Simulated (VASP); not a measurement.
# LuSi2 (P6/mmm) in VASP: single point with PBEsol

Aim: the single point of LuSi2 with PBEsol.

Program: VASP 6.6.1. These are calculated values, not measurements. Logs are shortened: lines on timing, memory, paths and dates and some standing lists are left out, and cuts for length are marked.

### 1 The structure

Symmetry: P6/mmm, No. 191, hexagonal system. The conventional cell has a = 3.750 Å, b = 3.750 Å, c = 4.050 Å, α = 90.00°, β = 90.00°, γ = 120.00°. Around Lu (site symmetry 6/mmm) lie 12 Si at 2.96 Å. Si (site symmetry -6m2) is surrounded by 3 Si at 2.17 Å.

### 2 Single point, PBEsol

Contents of INCAR:

```
SYSTEM = LuSi2
PREC     = Accurate       ! precision mode
ENCUT    = 520            ! plane-wave cutoff, eV
EDIFF    = 1E-7           ! SCF threshold, eV
ISMEAR   = -1             ! smearing method
SIGMA    = 0.05           ! smearing width, eV
LREAL    = .False.        ! projectors in reciprocal space
LASPH    = .True.         ! aspherical terms in the spheres
NELM     = 80             ! most SCF steps
ALGO     = Normal         ! electronic algorithm
ISIF     = 2              ! what is computed and relaxed
LWAVE    = .False.        ! write WAVECAR
LCHARG   = .True.         ! write CHGCAR
GGA      = PS             ! functional
LELF     = .True.         ! ELF
LVHAR    = .True.       
NBANDS   = 24             ! bands
```

Contents of KPOINTS:

```
Automatic mesh
0
Gamma
  8 8 6
  0 0 0
```

Contents of POSCAR:

```
LuSi2
1.0
    3.7500000000      0.0000000000      0.0000000000
   -1.8750000000      3.2475952600      0.0000000000
    0.0000000000      0.0000000000      4.0500000000
Lu Si
1 2
Direct
    0.0000000000      0.0000000000      0.0000000000
    0.3333333300      0.6666666700      0.5000000000
    0.6666666700      0.3333333300      0.5000000000
```

Potentials or basis: VASP PAW PBE potentials, release 64 (Lu, Si).

Started as:

```
> cat potpaw_PBE.64/Lu/POTCAR potpaw_PBE.64/Si/POTCAR > POTCAR
> mpirun -np 1 vasp_std > vasp.out
```

OUTCAR:

```text
SYSTEM = LuSi2
   PREC = Accurate
   ENCUT = 520
   EDIFF = 1E-7
   ISMEAR = -1
   LREAL = .False.
   LASPH = .True.
   NELM = 80
   ISIF = 2
   GGA = PS

 ion  position               nearest neighbor table
   1  0.000  0.000  0.000-   2 2.96   3 2.96   2 2.96   3 2.96   2 2.96   2 2.96   3 2.96   3 2.96
                             3 2.96   3 2.96   2 2.96   2 2.96
   2  0.333  0.667  0.500-   3 2.17   3 2.17   3 2.17   1 2.96   1 2.96   1 2.96   1 2.96   1 2.96
                             1 2.96
   3  0.667  0.333  0.500-   2 2.17   2 2.17   2 2.17   1 2.96   1 2.96   1 2.96   1 2.96   1 2.96
                             1 2.96

  LATTYP: Found a hexagonal cell.
 ALAT       =     3.7500000000
 C/A-ratio  =     1.0800000000

  Lattice vectors:

 A1 = (   3.7500000000,   0.0000000000,   0.0000000000)
 A2 = (  -1.8750000000,   3.2475952600,   0.0000000000)
 A3 = (   0.0000000000,   0.0000000000,   4.0500000000)

Analysis of symmetry for initial positions (statically):
=====================================================================
 Subroutine PRICEL returns:
 Original cell was already a primitive cell.

 Routine SETGRP: Setting up the symmetry group for a
 hexagonal supercell.

 Subroutine GETGRP returns: Found 24 space group operations
 (whereof 24 operations were pure point group operations)
 out of a pool of 24 trial point group operations.

The static configuration has the point symmetry D_6h.

Analysis of symmetry for dynamics (positions and initial velocities):
=====================================================================
 Subroutine PRICEL returns:
 Original cell was already a primitive cell.

 Routine SETGRP: Setting up the symmetry group for a
 hexagonal supercell.

 Subroutine GETGRP returns: Found 24 space group operations
 (whereof 24 operations were pure point group operations)
 out of a pool of 24 trial point group operations.

The dynamic configuration has the point symmetry D_6h.

 Subroutine INISYM returns: Found 24 space group operations
 (whereof 24 operations are pure point group operations),
 and found     1 'primitive' translations

----------------------------------------------------------------------------------------

                                     Primitive cell

  volume of cell :      49.3229

  direct lattice vectors                    reciprocal lattice vectors
     3.750000000  0.000000000  0.000000000     0.266666667  0.153960072  0.000000000
    -1.875000000  3.247595260  0.000000000     0.000000000  0.307920144  0.000000000
     0.000000000  0.000000000  4.050000000     0.000000000  0.000000000  0.246913580

  length of vectors
     3.750000000  3.749999996  4.050000000     0.307920144  0.307920144  0.246913580

  position of ions in fractional coordinates (direct lattice)
     0.000000000  0.000000000  0.000000000
     0.333333330  0.666666670  0.500000000
     0.666666670  0.333333330  0.500000000

  ion indices of the primitive-cell ions
   primitive index   ion index
                 1           1
                 2           2
                 3           3

----------------------------------------------------------------------------------------

 KPOINTS: Automatic mesh

Automatic generation of k-mesh.
 Grid dimensions read from file:
 generate k-points for:    8    8    6

 Generating k-lattice:

  Cartesian coordinates                     Fractional coordinates (reciprocal lattice)
     0.033333333  0.019245009  0.000000000     0.125000000  0.000000000  0.000000000
     0.000000000  0.038490018  0.000000000     0.000000000  0.125000000  0.000000000
     0.000000000  0.000000000  0.041152263     0.000000000  0.000000000  0.166666667

  Length of vectors
     0.038490018  0.038490018  0.041152263

  Shift w.r.t. Gamma in fractional coordinates (k-lattice)
     0.000000000  0.000000000  0.000000000

 Subroutine IBZKPT returns following result:
 ===========================================

 Found     40 irreducible k-points:

 Following reciprocal coordinates:
            Coordinates               Weight
  0.000000  0.000000  0.000000      1.000000
  0.125000  0.000000  0.000000      6.000000
  0.250000  0.000000  0.000000      6.000000
  0.375000 -0.000000  0.000000      6.000000
  0.500000  0.000000  0.000000      3.000000
  0.125000  0.125000  0.000000      6.000000
[... 16 lines left out ...]
  0.250000  0.000000  0.333333     12.000000
  0.375000 -0.000000  0.333333     12.000000
 [... further k-points ...]
   k-points           NKPTS =     40   k-points in BZ     NKDIM =     40   number of bands    NBANDS=     24
   number of dos      NEDOS =    301   number of ions     NIONS =      3
   total plane-waves  NPLWV =  23520
   dimension x,y,z NGX =    28 NGY =   28 NGZ =   30
   dimension x,y,z NGXF=    56 NGYF=   56 NGZF=   60
   ions per type =               1   2
   NGX,Y,Z   is equivalent  to a cutoff of  12.41, 12.41, 12.31 a.u.
   NGXF,Y,Z  is equivalent  to a cutoff of  24.83, 24.83, 24.63 a.u.
 SYSTEM =  LuSi2
   PREC   = accura    normal or accurate (medium, high low for compatibility)
   ISTART =      0    job   : 0-new  1-cont  2-samecut
   ICHARG =      2    charge: 1-file 2-atom 10-const
   ISPIN  =      1    spin polarized calculation?
   LNONCOLLINEAR =      F non collinear calculations
   LSORBIT =      F    spin-orbit coupling
   LASPH  =      T    aspherical Exc in radial PAW
   ENCUT  =  520.0 eV  38.22 Ry    6.18 a.u.   6.97  6.97  7.53*2*pi/ulx,y,z
   NELM   =     80;   NELMIN=  2; NELMDL= -5     # of ELM steps
   EDIFF  = 0.1E-06   stopping-criterion for ELM
   LREAL  =      F    real-space projection
   EDIFFG = 0.1E-05   stopping-criterion for IOM
   NSW    =      0    number of steps for IOM
   IBRION =     -1    ionic relax: 0-MD 1-quasi-New 2-CG
   NFREE  =      0    steps in history (QN), initial steepest desc. (CG)
   ISIF   =      2    stress and relaxation
   ISYM   =      2    0-nonsym 1-usesym 2-fastsym
   POTIM  = 0.5000    time-step for ionic-motion
   TEBEG  =    0.0;   TEEND  =   0.0 temperature during run
   PSTRESS=    0.0 pullay stress
   NELECT =      33.0000    total number of electrons
   NUPDOWN=      -1.0000    fix difference up-down
   EMIN   =  10.00;   EMAX   =-10.00  energy-range for DOS
   EFERMI =   0.00;   METHOD = LEGACY
   ISMEAR =    -1;   SIGMA  =   0.05  broadening in eV -4-tet -1-fermi 0-gaus
   EFERMI_NEDOS =   21; number of points for ismear=-14 and -15
   IALGO  =     38    algorithm
   IMIX   =      4    mixing-type and parameters
     AMIX     =   0.40;   BMIX     =  1.00
     AMIX_MAG =   1.60;   BMIX_MAG =  1.00
  volume/ion in A,a.u.               =      16.44       110.95
  Fermi-wavevector in a.u.,A,eV,Ry     =   1.431847  2.705799 27.894489  2.050187
  Thomas-Fermi vector in A             =   2.551539
   LORBIT       =      0    0 simple, 1 ext, 2 COOP (PROOUT), +10 PAW based schemes
   GGA     = PS    functional components
   LHFCALC =     F    Hartree Fock is set to
   AEXX    =    0.0000 exact exchange contribution
   IVDW    =     0    specifies the selected vdW correction
   LEPSILON=     F    determine dielectric tensor
   LRPA    =     F    only Hartree local field effects (RPA)
 non-spin polarized calculation
  energy-cutoff  :      520.00
  volume of cell :       49.32
 maximum number of plane-waves:      1342
 NGX is ok and might be reduce to    28
   NGX = 13   NGY = 13   NGZ = 15

 number of electron      33.0000013 magnetization

 Free energy of the ion-electron system (eV)
  ---------------------------------------------------
  ext. energy  EPLUGINS =         0.00000000
  ---------------------------------------------------
  free energy    TOTEN  =       -17.41897153 eV

  energy without entropy =      -17.40815531  energy(sigma->0) =      -17.41356342

 E-fermi :   7.7295     XC(G=0): -11.7194

 val. band max:        7.7227425811   @ k =   0.1250   0.0000   0.3333
 cond. band min:       7.7899875698   @ k =   0.1250   0.0000   0.5000
 fundamental gap:      0.0672449887
 Fermi energy:         7.7295491482

 k-point     1 :       0.0000    0.0000    0.0000
  band No.  band energies     occupation
      1     -48.5781      2.00000
      2     -19.3350      2.00000
      3     -19.2012      2.00000
      4     -19.2011      2.00000
      5      -5.8820      2.00000
      6       2.4761      2.00000
[... 16 lines left out ...]
     23      11.4869      0.00000
     24      11.6537      0.00000

 k-point     2 :       0.1250    0.0000    0.0000
  band No.  band energies     occupation
      1     -48.5771      2.00000
      2     -19.3301      2.00000
      3     -19.2321      2.00000
      4     -19.2082      2.00000
      5      -5.6496      2.00000
      6       2.4710      2.00000
[... 16 lines left out ...]
     23      11.9391      0.00000
     24      12.8884      0.00000

 k-point     3 :       0.2500    0.0000    0.0000
  band No.  band energies     occupation
      1     -48.5748      2.00000
      2     -19.3181      2.00000
      3     -19.3056      2.00000
      4     -19.2251      2.00000
      5      -4.9739      2.00000
      6       1.1731      2.00000
[... 16 lines left out ...]
     23      13.1877      0.00000
     24      13.2699      0.00000

 k-point     4 :       0.3750   -0.0000    0.0000
  band No.  band energies     occupation
      1     -48.5724      2.00000
      2     -19.3774      2.00000
      3     -19.3061      2.00000
      4     -19.2419      2.00000
      5      -3.9168      2.00000
      6      -0.6691      2.00000
[... 16 lines left out ...]
     23      14.6687      0.00000
     24      14.9607      0.00000

 k-point     5 :       0.5000    0.0000    0.0000
  band No.  band energies     occupation
      1     -48.5714      2.00000
      2     -19.4068      2.00000
      3     -19.3012      2.00000
      4     -19.2489      2.00000
      5      -2.8681      2.00000
      6      -1.9908      2.00000
[... 16 lines left out ...]
     23      16.2415      0.00000
     24      16.4571      0.00000

 k-point     6 :       0.1250    0.1250    0.0000
  band No.  band energies     occupation
      1     -48.5755      2.00000
      2     -19.3216      2.00000
      3     -19.2808      2.00000
      4     -19.2236      2.00000
      5      -5.1956      2.00000
      6       1.8089      2.00000
[... 16 lines left out ...]
     23      11.9927      0.00000
     24      12.7414      0.00000
[... 379 lines left out ...]
 k-point    21 :       0.0000    0.0000    0.3333
  band No.  band energies     occupation
      1     -48.5772      2.00000
      2     -19.4092      2.00000
      3     -19.1959      2.00000
      4     -19.1959      2.00000
      5      -5.1343      2.00000
      6       0.9314      2.00000
[... 16 lines left out ...]
     23      14.4619      0.00000
     24      14.4621      0.00000

 k-point    22 :       0.1250    0.0000    0.3333
  band No.  band energies     occupation
      1     -48.5762      2.00000
      2     -19.4020      2.00000
      3     -19.2254      2.00000
      4     -19.2028      2.00000
      5      -4.9577      2.00000
      6       1.1681      2.00000
[... 16 lines left out ...]
     23      13.2641      0.00000
     24      14.1932      0.00000

 k-point    23 :       0.2500    0.0000    0.3333
  band No.  band energies     occupation
      1     -48.5739      2.00000
      2     -19.3846      2.00000
      3     -19.2956      2.00000
      4     -19.2193      2.00000
      5      -4.4430      2.00000
      6       1.2844      2.00000
[... 16 lines left out ...]
     23      13.6405      0.00000
     24      14.5706      0.00000

 k-point    24 :       0.3750   -0.0000    0.3333
  band No.  band energies     occupation
      1     -48.5715      2.00000
      2     -19.3687      2.00000
      3     -19.3629      2.00000
      4     -19.2357      2.00000
      5      -3.6564      2.00000
      6      -0.3266      2.00000
[... 16 lines left out ...]
     23      13.7583      0.00000
     24      14.8034      0.00000

 [... further k-points ...]

------------------------ aborting loop because EDIFF is reached ----------------------------------------

  FORCE on cell =-STRESS in cart. coord.  units (eV):
  Direction    XX          YY          ZZ          XY          YZ          ZX
  --------------------------------------------------------------------------------------
  -------------------------------------------------------------------------------------
  Total        6.9295592      6.9295592     -1.2612038      0.0000000     -0.0000000      0.0000000
  in kB      225.0961159    225.0961154    -40.9682745      0.0000000     -0.0000000      0.0000000
  external PRESSURE =     136.4079856 kB  Pullay stress =       0.0000000 kB

 VOLUME and BASIS-vectors are now :
 -----------------------------------------------------------------------------
  energy-cutoff  :      520.00
  volume of cell :       49.32
      direct lattice vectors                 reciprocal lattice vectors
     3.750000000  0.000000000  0.000000000     0.266666667  0.153960072  0.000000000
    -1.875000000  3.247595260  0.000000000     0.000000000  0.307920144  0.000000000
     0.000000000  0.000000000  4.050000000     0.000000000  0.000000000  0.246913580

 POSITION                                       TOTAL-FORCE (eV/Angst)
 -----------------------------------------------------------------------------------
      0.00000      0.00000      0.00000        -0.000000      0.000000      0.000000
     -0.00000      2.16506      2.02500         0.000000     -0.000000      0.000000
      1.87500      1.08253      2.02500        -0.000000      0.000000      0.000000
 -----------------------------------------------------------------------------------
    total drift:                               -0.000000     -0.000000     -0.000000

  FREE ENERGIE OF THE ION-ELECTRON SYSTEM (eV)
  ---------------------------------------------------
  free  energy   TOTEN  =       -17.4189715317 eV

  energy  without entropy=      -17.4081553070  energy(sigma->0) =      -17.41356342
```

Run time: 36 s. Hardware: 1 thread of Intel Xeon Platinum 8488C (Sapphire Rapids), shared host; peak memory 0.19 GiB.

Results:

```yaml
Free_energy: -17.4190 eV
Pressure: 13.6 GPa
Band_gap_on_the_k_mesh: none (metal or under the smearing width)
```

Stress tensor (GPa, compression positive):
```
22.51  0.00  0.00
 0.00 22.51  0.00
 0.00  0.00 -4.10
```

Caveat: the PAW data sets were made with another functional, which shifts forces and pressure a little. Spin-orbit coupling is left out, which matters for the levels of Lu.
